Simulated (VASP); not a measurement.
# Si (I4_1/amd) in VASP: notebook

The runs below take Si through single point, with PBE.

Everything below comes from runs of VASP 6.6.1. Logs are shortened: lines on timing, memory, paths and dates and some standing lists are left out, and cuts for length are marked.

**1. The cell of the first run**

It takes space group I4_1/amd (No. 141, tetragonal). The conventional cell has a = 3.617 Å, b = 3.617 Å, c = 5.502 Å, α = 90.00°, β = 90.00°, γ = 90.00°. Within 3.0 Å of Si (site symmetry -4m2) lie 4 Si at 2.27 Å.

**2. Single point, PBE (18.00 Å³/atom)**

Input file INCAR:

```
ALGO = Normal
EDIFF = 1E-6
ENCUT = 520
GGA = PE
ISIF = 2
ISMEAR = 0
LASPH = True
LCHARG = True
LELF = True
LREAL = False
LVHAR = True
LWAVE = False
NBANDS = 11
NELM = 80
PREC = Accurate
SIGMA = 0.05
```

Input file KPOINTS:

```
k-points
0
Gamma
  10 10 10
```

Input file POSCAR:

```
Si
1.0
    0.0000000000      2.5578750205      2.7509945846
    2.5578750205      0.0000000000      2.7509945846
    2.5578750205      2.5578750205      0.0000000000
Si
2
Direct
    0.5000000000      0.5000000000      0.5000000000
    0.7500000000      0.7500000000      0.7500000000
```

Potentials or basis: VASP PAW PBE potentials, release 64 (Si).

Launch:

```bash
> cat potpaw_PBE.64/Si/POTCAR > POTCAR
> mpirun -np 1 vasp_std > vasp.out
```

OUTCAR:

```text
EDIFF = 1E-6
   ENCUT = 520
   GGA = PE
   ISIF = 2
   ISMEAR = 0
   LASPH = True
   LREAL = False
   NELM = 80
   PREC = Accurate

 ion  position               nearest neighbor table
   1  0.500  0.500  0.500-   2 2.27   2 2.27   2 2.27   2 2.27
   2  0.750  0.750  0.750-   1 2.27   1 2.27   1 2.27   1 2.27

  LATTYP: Found a body centered tetragonal cell.
 ALAT       =     3.6173815448
 C/A-ratio  =     1.5209866864

  Lattice vectors:

 A1 = (  -2.5578750205,   0.0000000000,   2.7509945846)
 A2 = (   2.5578750205,   0.0000000000,   2.7509945846)
 A3 = (   0.0000000000,   2.5578750205,  -2.7509945846)

Analysis of symmetry for initial positions (statically):
=====================================================================
 Subroutine PRICEL returns:
 Original cell was already a primitive cell.

 Routine SETGRP: Setting up the symmetry group for a
 body centered tetragonal supercell.

 Subroutine GETGRP returns: Found 16 space group operations
 (whereof  8 operations were pure point group operations)
 out of a pool of 16 trial point group operations.

The static configuration has the point symmetry D_2d.
 The point group associated with its full space group is D_4h.

Analysis of symmetry for dynamics (positions and initial velocities):
=====================================================================
 Subroutine PRICEL returns:
 Original cell was already a primitive cell.

 Routine SETGRP: Setting up the symmetry group for a
 body centered tetragonal supercell.

 Subroutine GETGRP returns: Found 16 space group operations
 (whereof  8 operations were pure point group operations)
 out of a pool of 16 trial point group operations.

The dynamic configuration has the point symmetry D_2d.
 The point group associated with its full space group is D_4h.

 Subroutine INISYM returns: Found 16 space group operations
 (whereof  8 operations are pure point group operations),
 and found     1 'primitive' translations

----------------------------------------------------------------------------------------

                                     Primitive cell

  volume of cell :      35.9980

  direct lattice vectors                    reciprocal lattice vectors
     0.000000000  2.557875021  2.750994585    -0.195474758  0.195474758  0.181752448
     2.557875021  0.000000000  2.750994585     0.195474758 -0.195474758  0.181752448
     2.557875021  2.557875021  0.000000000     0.195474758  0.195474758 -0.181752448

  length of vectors
     3.756420613  3.756420613  3.617381545     0.330839408  0.330839408  0.330839408
[... 84 lines left out ...]
   NSW    =      0    number of steps for IOM
   IBRION =     -1    ionic relax: 0-MD 1-quasi-New 2-CG
   NFREE  =      0    steps in history (QN), initial steepest desc. (CG)
   ISIF   =      2    stress and relaxation
   ISYM   =      2    0-nonsym 1-usesym 2-fastsym
   POTIM  = 0.5000    time-step for ionic-motion
   TEBEG  =    0.0;   TEEND  =   0.0 temperature during run
   PSTRESS=    0.0 pullay stress
   NELECT =       8.0000    total number of electrons
   NUPDOWN=      -1.0000    fix difference up-down
   EMIN   =  10.00;   EMAX   =-10.00  energy-range for DOS
   EFERMI =   0.00;   METHOD = LEGACY
   ISMEAR =     0;   SIGMA  =   0.05  broadening in eV -4-tet -1-fermi 0-gaus
   EFERMI_NEDOS =   21; number of points for ismear=-14 and -15
   IALGO  =     38    algorithm
   IMIX   =      4    mixing-type and parameters
     AMIX     =   0.40;   BMIX     =  1.00
     AMIX_MAG =   1.60;   BMIX_MAG =  1.00
  volume/ion in A,a.u.               =      18.00       121.46
  Fermi-wavevector in a.u.,A,eV,Ry     =   0.991620  1.873890 13.378753  0.983311
  Thomas-Fermi vector in A             =   2.123374
   LORBIT       =      0    0 simple, 1 ext, 2 COOP (PROOUT), +10 PAW based schemes
   GGA     = PE    functional components
   LHFCALC =     F    Hartree Fock is set to
   AEXX    =    0.0000 exact exchange contribution
   IVDW    =     0    specifies the selected vdW correction
   LEPSILON=     F    determine dielectric tensor
   LRPA    =     F    only Hartree local field effects (RPA)
 non-spin polarized calculation
 Gauss-broadening in eV      SIGMA  =   0.05
  energy-cutoff  :      520.00
  volume of cell :       36.00
 maximum number of plane-waves:      1014
   NGX = 13   NGY = 13   NGZ = 13

 number of electron       8.0000000 magnetization

 Free energy of the ion-electron system (eV)
  ---------------------------------------------------
  ext. energy  EPLUGINS =         0.00000000
  ---------------------------------------------------
  free energy    TOTEN  =       -10.60585466 eV

  energy without entropy =      -10.60568800  energy(sigma->0) =      -10.60577133

 E-fermi :   7.1233     XC(G=0):  -9.8387

 val. band max:        7.0618747760   @ k =  -0.1000   0.1000   0.0000
 cond. band min:       7.1251265408   @ k =   0.4000   0.0000   0.4000
 fundamental gap:      0.0632517647
 Fermi energy:         7.1233076562

 k-point     1 :       0.0000    0.0000    0.0000
  band No.  band energies     occupation
      1      -5.7622      2.00000
      2       6.5743      2.00000
      3       7.1643      0.24571
      4       7.1643      0.24571
      5       9.5138      0.00000
      6       9.5138      0.00000
      7       9.7494      0.00000
      8      11.4945      0.00000
      9      14.0073      0.00000
     10      15.3662      0.00000
     11      15.4691      0.00000
[... 309 lines left out ...]
 k-point    24 :       0.4000    0.3000    0.0000
  band No.  band energies     occupation
      1      -3.5633      2.00000
      2       1.0535      2.00000
      3       4.0167      2.00000
      4       4.6751      2.00000
      5       8.2913      0.00000
      6       9.3986      0.00000
      7      14.2847      0.00000
      8      14.5073      0.00000
      9      17.9419      0.00000
     10      18.5672      0.00000
     11      19.6440      0.00000

 [... further k-points ...]
[... 5 lines left out ...]
  --------------------------------------------------------------------------------------
  -------------------------------------------------------------------------------------
  Total        3.8377838      3.8377838      2.1095166      0.0000000      0.0000000      0.0000000
  in kB      170.8097724    170.8097724     93.8890945      0.0000000      0.0000000      0.0000000
  external PRESSURE =     145.1695464 kB  Pullay stress =       0.0000000 kB

 VOLUME and BASIS-vectors are now :
 -----------------------------------------------------------------------------
  energy-cutoff  :      520.00
  volume of cell :       36.00
      direct lattice vectors                 reciprocal lattice vectors
     0.000000000  2.557875021  2.750994585    -0.195474758  0.195474758  0.181752448
     2.557875021  0.000000000  2.750994585     0.195474758 -0.195474758  0.181752448
     2.557875021  2.557875021  0.000000000     0.195474758  0.195474758 -0.181752448

 POSITION                                       TOTAL-FORCE (eV/Angst)
 -----------------------------------------------------------------------------------
      2.55788      2.55788      2.75099         0.000000      0.000000      0.000000
      3.83681      3.83681      4.12649        -0.000000     -0.000000     -0.000000
 -----------------------------------------------------------------------------------
    total drift:                                0.000000      0.000000     -0.000000

  FREE ENERGIE OF THE ION-ELECTRON SYSTEM (eV)
  ---------------------------------------------------
  free  energy   TOTEN  =       -10.6058546597 eV

  energy  without entropy=      -10.6056880013  energy(sigma->0) =      -10.60577133
```

Run time: 51 s. Hardware: 1 thread of Intel Xeon 6975P-C, shared host; peak memory 0.17 GiB.

Results:

```yaml
Free_energy: -10.6059 eV
Pressure: 14.5 GPa
Band_gap_on_the_k_mesh: zero (bands 4 and 5 overlap by 0.04 eV)
```

Caveat: the cell stands under pressure; semilocal functionals underestimate gaps, so a narrow gap can read as zero.

**3. Single point, PBE (18.00 Å³/atom)**

Input file INCAR:

```
PREC = Accurate
ENCUT = 520
EDIFF = 1E-6
ISMEAR = 0
SIGMA = 0.05
LREAL = F
LASPH = T
NELM = 100
ALGO = Normal
ISIF = 2
LWAVE = F
LCHARG = F
GGA = PE
NBANDS = 11
```

Input file KPOINTS:

```
Automatic mesh
0
Gamma
  10 10 10
```

Input file POSCAR:

```
Si
1.0
    0.0000000000      2.6850535096      2.4965627532
    2.6850535096      0.0000000000      2.4965627532
    2.6850535096      2.6850535096      0.0000000000
Si
2
Direct
    0.5000000000      0.5000000000      0.5000000000
    0.7500000000      0.7500000000      0.7500000000
```

Potentials or basis: VASP PAW PBE potentials, release 64 (Si).

Launch:

```bash
> cat potpaw_PBE.64/Si/POTCAR > POTCAR
> mpirun -np 1 vasp_std > vasp.out
```

OUTCAR:

```text
PREC = Accurate
   ENCUT = 520
   EDIFF = 1E-6
   ISMEAR = 0
   LREAL = F
   LASPH = T
   NELM = 100
   ISIF = 2
   GGA = PE

 ion  position               nearest neighbor table
   1  0.500  0.500  0.500-   2 2.27   2 2.27   2 2.27   2 2.27
   2  0.750  0.750  0.750-   1 2.27   1 2.27   1 2.27   1 2.27

  LATTYP: Found a body centered tetragonal cell.
 ALAT       =     3.7972390890
 C/A-ratio  =     1.3149357703

  Lattice vectors:

 A1 = (   0.0000000000,  -2.6850535096,  -2.4965627532)
 A2 = (   0.0000000000,   2.6850535096,  -2.4965627532)
[... 515 lines left out ...]
      7      14.2392      0.00000
      8      14.4808      0.00000
      9      17.5782      0.00000
     10      19.3103      0.00000
     11      20.1352      0.00000

 [... further k-points ...]
[... 5 lines left out ...]
  --------------------------------------------------------------------------------------
  -------------------------------------------------------------------------------------
  Total        2.8425687      2.8425687      4.0825253      0.0000000      0.0000000      0.0000000
  in kB      126.5153395    126.5153395    181.7025811      0.0000000      0.0000000      0.0000000
  external PRESSURE =     144.9110867 kB  Pullay stress =       0.0000000 kB

 VOLUME and BASIS-vectors are now :
 -----------------------------------------------------------------------------
  energy-cutoff  :      520.00
  volume of cell :       36.00
      direct lattice vectors                 reciprocal lattice vectors
     0.000000000  2.685053510  2.496562753    -0.186216028  0.186216028  0.200275358
     2.685053510  0.000000000  2.496562753     0.186216028 -0.186216028  0.200275358
     2.685053510  2.685053510  0.000000000     0.186216028  0.186216028 -0.200275358

 POSITION                                       TOTAL-FORCE (eV/Angst)
 -----------------------------------------------------------------------------------
      2.68505      2.68505      2.49656         0.000000     -0.000000     -0.000000
      4.02758      4.02758      3.74484        -0.000000      0.000000      0.000000
 -----------------------------------------------------------------------------------
    total drift:                                0.000000      0.000000     -0.000000

  FREE ENERGIE OF THE ION-ELECTRON SYSTEM (eV)
  ---------------------------------------------------
  free  energy   TOTEN  =       -10.6140949621 eV

  energy  without entropy=      -10.6139196100  energy(sigma->0) =      -10.61400729
```

OSZICAR:

```text
N       E                     dE             d eps       ncg     rms          rms(c)
DAV:   1     0.817848782693E+01    0.81785E+01   -0.34420E+03  2244   0.602E+02
DAV:   2    -0.103358008780E+02   -0.18514E+02   -0.17714E+02  2931   0.865E+01
DAV:   3    -0.108579331054E+02   -0.52213E+00   -0.52106E+00  2872   0.130E+01
DAV:   4    -0.108613968191E+02   -0.34637E-02   -0.34633E-02  2743   0.134E+00
DAV:   5    -0.108614275553E+02   -0.30736E-04   -0.30736E-04  2890   0.117E-01    0.558E+00
DAV:   6    -0.106868625557E+02    0.17456E+00   -0.10837E-01  2520   0.135E+00    0.343E+00
DAV:   7    -0.106129285350E+02    0.73934E-01   -0.19034E-01  2549   0.190E+00    0.306E-01
DAV:   8    -0.106139313263E+02   -0.10028E-02   -0.76146E-03  2553   0.480E-01    0.936E-02
DAV:   9    -0.106140714513E+02   -0.14013E-03   -0.16111E-04  2828   0.835E-02    0.710E-02
DAV:  10    -0.106140955761E+02   -0.24125E-04   -0.33982E-05  2606   0.317E-02    0.151E-02
DAV:  11    -0.106140949621E+02    0.61404E-06   -0.16613E-06  2770   0.659E-03
   1 F= -.10614095E+02 E0= -.10614007E+02  d E =-.175352E-03
```

stdout:

```text
POSCAR found type information on POSCAR Si
 POSCAR found :  1 types and       2 ions
 scaLAPACK will be used
 LDA part: xc-table for (Slater+PW92), standard interpolation
 POSCAR, INCAR and KPOINTS ok, starting setup
 FFT: planning ... GRIDC
 FFT: planning ... GRID_SOFT
 FFT: planning ... GRID
 WAVECAR not read
 entering main loop
```

Run time: 48 s. Hardware: 1 thread of Intel Xeon 6975P-C, shared host; peak memory 0.17 GiB.

What came out:

| Quantity | Value |
| --- | --- |
| Free energy | -10.6141 eV |
| Pressure | 14.5 GPa |
| Band gap on the k mesh | zero (bands 4 and 5 overlap by 0.41 eV) |

Stress tensor (GPa, compression positive):
```
12.65  0.00  0.00
 0.00 12.65  0.00
 0.00  0.00 18.17
```

Levels at points of the mesh, in eV from the Fermi level:
| k point | band 1 | band 2 | band 3 | band 4 | band 5 | band 6 | band 7 | band 8 |
| --- | --- | --- | --- | --- | --- | --- | --- | --- |
| (0.00, 0.00, 0.00) | -12.76 | -0.19 | -0.19 | 0.30 | 2.43 | 2.68 | 2.68 | 4.54 |
| (0.50, 0.00, 0.00) | -10.14 | -7.54 | -1.68 | -0.97 | 1.66 | 2.92 | 3.81 | 7.89 |
| (0.50, 0.50, 0.00) | -7.88 | -7.88 | -3.57 | -3.57 | 0.04 | 0.04 | 10.86 | 10.86 |
| (0.50, 0.00, 0.50) | -8.37 | -8.37 | -2.95 | -2.95 | 0.66 | 0.66 | 10.18 | 10.18 |

Caveat: the cell stands under pressure; semilocal functionals underestimate gaps, so a narrow gap can read as zero.

**4. Single point, PBE (18.00 Å³/atom)**

Input file INCAR:

```
  PREC = Accurate
  ENCUT = 520
  EDIFF = 1E-6
  ISMEAR = 0
  SIGMA = 0.05
  LREAL = F
  LASPH = T
  NELM = 80
  ALGO = Normal
  ISIF = 2
  LWAVE = F
  LCHARG = F
  GGA = PE
  NBANDS = 11
```

Input file KPOINTS:

```
regular mesh
0
Gamma
  10 10 10
```

Input file POSCAR:

```
Si
1.0
    0.0000000000      2.7510245104      2.3782606893
    2.7510245104      0.0000000000      2.3782606893
    2.7510245104      2.7510245104      0.0000000000
Si
2
Direct
    0.5000000000      0.5000000000      0.5000000000
    0.7500000000      0.7500000000      0.7500000000
```

Launch:

```bash
> cat potpaw_PBE.64/Si/POTCAR > POTCAR
> mpirun -np 1 vasp_std > vasp.out
```

Wall time 52 s (1 thread of Intel Xeon 6975P-C, shared host); peak memory 0.17 GiB.

The run converged. Its results:

```yaml
Free_energy: -10.5395 eV
Pressure: 13.3 GPa
Band_gap_on_the_k_mesh: zero (bands 4 and 5 overlap by 1.16 eV)
```

Stress tensor (GPa, compression positive):
```
10.60  0.00  0.00
 0.00 10.60  0.00
 0.00  0.00 18.66
```

Levels at points of the mesh, in eV from the Fermi level:
```
           k point  band 1  band 2  band 3  band 4  band 5  band 6  band 7  band 8
(0.00, 0.00, 0.00)  -12.73   -0.29   -0.29    0.62    2.37    2.89    2.89    4.42
(0.50, 0.00, 0.00)  -10.08   -7.49   -1.96   -0.65    1.29    2.66    4.66    8.16
(0.50, 0.50, 0.00)   -7.52   -7.52   -3.89   -3.89   -0.29   -0.29   10.71   10.71
(0.50, 0.00, 0.50)   -8.49   -8.49   -2.65   -2.65    0.96    0.96    9.28    9.28
```

Caveat: the cell stands under pressure.

(Continued in part 2 of 2.)
